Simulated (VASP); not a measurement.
# TaRu (Cmmm) in VASP: notebook, part 2 of 2

VASP 6.6.1.

**5. Single point, PBEsol (strain +0.080 along x and y, -0.040 along z)**

Contents of INCAR:

```
SYSTEM = TaRu
PREC = Accurate
ENCUT = 520
EDIFF = 1E-6
ISMEAR = 0
SIGMA = 0.15
LREAL = .False.
LASPH = .True.
NELM = 60
ALGO = Fast
ISIF = 2
LWAVE = .False.
LCHARG = .False.
GGA = PS
NBANDS = 20
```

Contents of KPOINTS:

```
Automatic mesh
0
Gamma
  18 18 12
  0 0 0
```

Contents of POSCAR:

```
TaRu
1.0
    1.7864517600     -2.5289420400      0.0000000000
    1.7864517600      2.5289420400      0.0000000000
    0.0000000000      0.0000000000      3.9959260800
Ta Ru
1 1
Direct
    0.5000000000      0.5000000000      0.5000000000
    0.0000000000      0.0000000000      0.0000000000
```

Potentials or basis: VASP PAW PBE potentials, release 64 (Ta_pv, Ru_pv).

Run with:

```console
$ cat potpaw_PBE.64/Ta_pv/POTCAR potpaw_PBE.64/Ru_pv/POTCAR > POTCAR
$ mpirun -np 1 vasp_std > vasp.out
```

OUTCAR:

```text
SYSTEM = TaRu
   PREC = Accurate
   ENCUT = 520
   EDIFF = 1E-6
   ISMEAR = 0
   LREAL = .False.
   LASPH = .True.
   NELM = 60
   ISIF = 2
   GGA = PS

 ion  position               nearest neighbor table
   1  0.500  0.500  0.500-   2 2.68   2 2.68   2 2.68   2 2.68   2 3.22   2 3.22   2 3.22   2 3.22

   2  0.000  0.000  0.000-   1 2.68   1 2.68   1 2.68   1 2.68   1 3.22   1 3.22   1 3.22   1 3.22

  LATTYP: Found a base centered orthorhombic cell.
 ALAT       =     3.5729035200
 B/A-ratio  =     1.4156229105
 C/A-ratio  =     1.1183974204

  Lattice vectors:

 A1 = (   1.7864517600,  -2.5289420400,   0.0000000000)
 A2 = (   1.7864517600,   2.5289420400,   0.0000000000)
 A3 = (   0.0000000000,   0.0000000000,   3.9959260800)

Analysis of symmetry for initial positions (statically):
=====================================================================
 Subroutine PRICEL returns:
 Original cell was already a primitive cell.

 Routine SETGRP: Setting up the symmetry group for a
 base centered orthorhombic supercell.

 Subroutine GETGRP returns: Found  8 space group operations
 (whereof  8 operations were pure point group operations)
 out of a pool of  8 trial point group operations.

The static configuration has the point symmetry D_2h.

Analysis of symmetry for dynamics (positions and initial velocities):
=====================================================================
 Subroutine PRICEL returns:
 Original cell was already a primitive cell.

 Routine SETGRP: Setting up the symmetry group for a
 base centered orthorhombic supercell.

 Subroutine GETGRP returns: Found  8 space group operations
 (whereof  8 operations were pure point group operations)
 out of a pool of  8 trial point group operations.

The dynamic configuration has the point symmetry D_2h.
[... 105 lines left out ...]
   ISIF   =      2    stress and relaxation
   ISYM   =      2    0-nonsym 1-usesym 2-fastsym
   POTIM  = 0.5000    time-step for ionic-motion
   TEBEG  =    0.0;   TEEND  =   0.0 temperature during run
   PSTRESS=    0.0 pullay stress
   NELECT =      25.0000    total number of electrons
   NUPDOWN=      -1.0000    fix difference up-down
   EMIN   =  10.00;   EMAX   =-10.00  energy-range for DOS
   EFERMI =   0.00;   METHOD = LEGACY
   ISMEAR =     0;   SIGMA  =   0.15  broadening in eV -4-tet -1-fermi 0-gaus
   EFERMI_NEDOS =   21; number of points for ismear=-14 and -15
   IALGO  =     68    algorithm
   IMIX   =      4    mixing-type and parameters
     AMIX     =   0.40;   BMIX     =  1.00
     AMIX_MAG =   1.60;   BMIX_MAG =  1.00
  volume/ion in A,a.u.               =      18.05       121.83
  Fermi-wavevector in a.u.,A,eV,Ry     =   1.448313  2.736914 28.539707  2.097609
  Thomas-Fermi vector in A             =   2.566168
   LORBIT       =      0    0 simple, 1 ext, 2 COOP (PROOUT), +10 PAW based schemes
   GGA     = PS    functional components
   LHFCALC =     F    Hartree Fock is set to
   AEXX    =    0.0000 exact exchange contribution
   IVDW    =     0    specifies the selected vdW correction
   LEPSILON=     F    determine dielectric tensor
   LRPA    =     F    only Hartree local field effects (RPA)
 non-spin polarized calculation
 RMM-DIIS sequential band-by-band and
 Gauss-broadening in eV      SIGMA  =   0.15
  energy-cutoff  :      520.00
  volume of cell :       36.11
 maximum number of plane-waves:       992
   NGX = 11   NGY = 11   NGZ = 15

 number of electron      25.0000002 magnetization

 Free energy of the ion-electron system (eV)
  ---------------------------------------------------
  ext. energy  EPLUGINS =         0.00000000
  ---------------------------------------------------
  free energy    TOTEN  =       -22.44405613 eV

  energy without entropy =      -22.42059646  energy(sigma->0) =      -22.43232629

 E-fermi :   7.2999     XC(G=0): -12.6390

 val. band max:        7.2997886619   @ k =   0.0000   0.0000   0.1667
 cond. band min:       7.3004804180   @ k =  -0.4444   0.4444   0.4167
 fundamental gap:      0.0006917560
 Fermi energy:         7.2999074864

 k-point     1 :       0.0000    0.0000    0.0000
  band No.  band energies     occupation
      1     -35.2719      2.00000
      2     -35.1016      2.00000
      3     -35.0717      2.00000
      4     -27.4906      2.00000
      5     -27.3170      2.00000
      6     -27.2817      2.00000
[... 541 lines left out ...]
     19      16.2967      0.00000
     20      19.4163      0.00000

 [... further k-points ...]
[... 5 lines left out ...]
  --------------------------------------------------------------------------------------
  -------------------------------------------------------------------------------------
  Total       -4.8141891     -7.3354598     -5.0722209      0.0000000      0.0000000      0.0000000
  in kB     -213.6269861   -325.5069848   -225.0770083      0.0000000      0.0000000      0.0000000
  external PRESSURE =    -254.7369931 kB  Pullay stress =       0.0000000 kB

 VOLUME and BASIS-vectors are now :
 -----------------------------------------------------------------------------
  energy-cutoff  :      520.00
  volume of cell :       36.11
      direct lattice vectors                 reciprocal lattice vectors
     1.786451760 -2.528942040  0.000000000     0.279884412 -0.197711135  0.000000000
     1.786451760  2.528942040  0.000000000     0.279884412  0.197711135  0.000000000
     0.000000000  0.000000000  3.995926080     0.000000000  0.000000000  0.250254880

 POSITION                                       TOTAL-FORCE (eV/Angst)
 -----------------------------------------------------------------------------------
      1.78645      0.00000      1.99796         0.000000      0.000000      0.000000
      0.00000      0.00000      0.00000        -0.000000     -0.000000      0.000000
 -----------------------------------------------------------------------------------
    total drift:                                0.000000     -0.000000     -0.000000

  FREE ENERGIE OF THE ION-ELECTRON SYSTEM (eV)
  ---------------------------------------------------
  free  energy   TOTEN  =       -22.4440561255 eV

  energy  without entropy=      -22.4205964620  energy(sigma->0) =      -22.43232629
```

It took 6.9 min on 1 thread of Intel Xeon 8259CL, shared host; peak memory 0.53 GiB.

Results:

```yaml
Free_energy: -22.4441 eV
Pressure: -25.5 GPa
Band_gap_on_the_k_mesh: zero (an odd number of electrons rules out a gap without spin polarisation)
```

Stress tensor (GPa, compression positive):
```
-21.36   0.00   0.00
  0.00 -32.55   0.00
  0.00   0.00 -22.51
```

Caveat: the cell differs from its parent crystal (strain +0.080 along x and y, -0.040 along z); the stress differs along the axes, from -33 to -21 GPa; the PAW data sets were made with another functional, which shifts forces and pressure a little; spin-orbit coupling is left out, which moves the levels of the heavy elements.

**6. The runs side by side**

| cell | gap on the mesh (eV) | pressure (GPa) |
| --- | --- | --- |
| a = 3.096, b = 3.096, c = 3.829 Å, angles 90.0, 90.0, 109.5°, 2 atoms | none | -17.5 |
| a = 2.867, b = 2.867, c = 4.495 Å, angles 90.0, 90.0, 109.5°, 2 atoms | none | -24.3 |
| a = 2.982, b = 2.982, c = 4.162 Å, angles 90.0, 90.0, 109.5°, 2 atoms | none | -22.4 |
| a = 3.096, b = 3.096, c = 3.996 Å, angles 90.0, 90.0, 109.5°, 2 atoms | none | -25.5 |

Alike in all rows: task single point; level PBEsol; potentials or basis VASP PAW PBE potentials, release 64 (Ta_pv, Ru_pv); no spin polarisation; k mesh 18 × 18 × 12; cutoff (eV) 520; smearing gaussian 0.15 eV.

Caveats: the PAW data sets were made with another functional, which shifts forces and pressure a little; spin-orbit coupling is left out, which moves the levels of the heavy elements; the stress differs along the axes, from -31 to -10 GPa (at least some runs); the stress differs along the axes, from -31 to -18 GPa (at least some runs); the cell stands under tension (at least some runs); the stress differs along the axes, from -33 to -21 GPa (at least some runs).

Absolute energies hang on the potentials; compare differences alone.
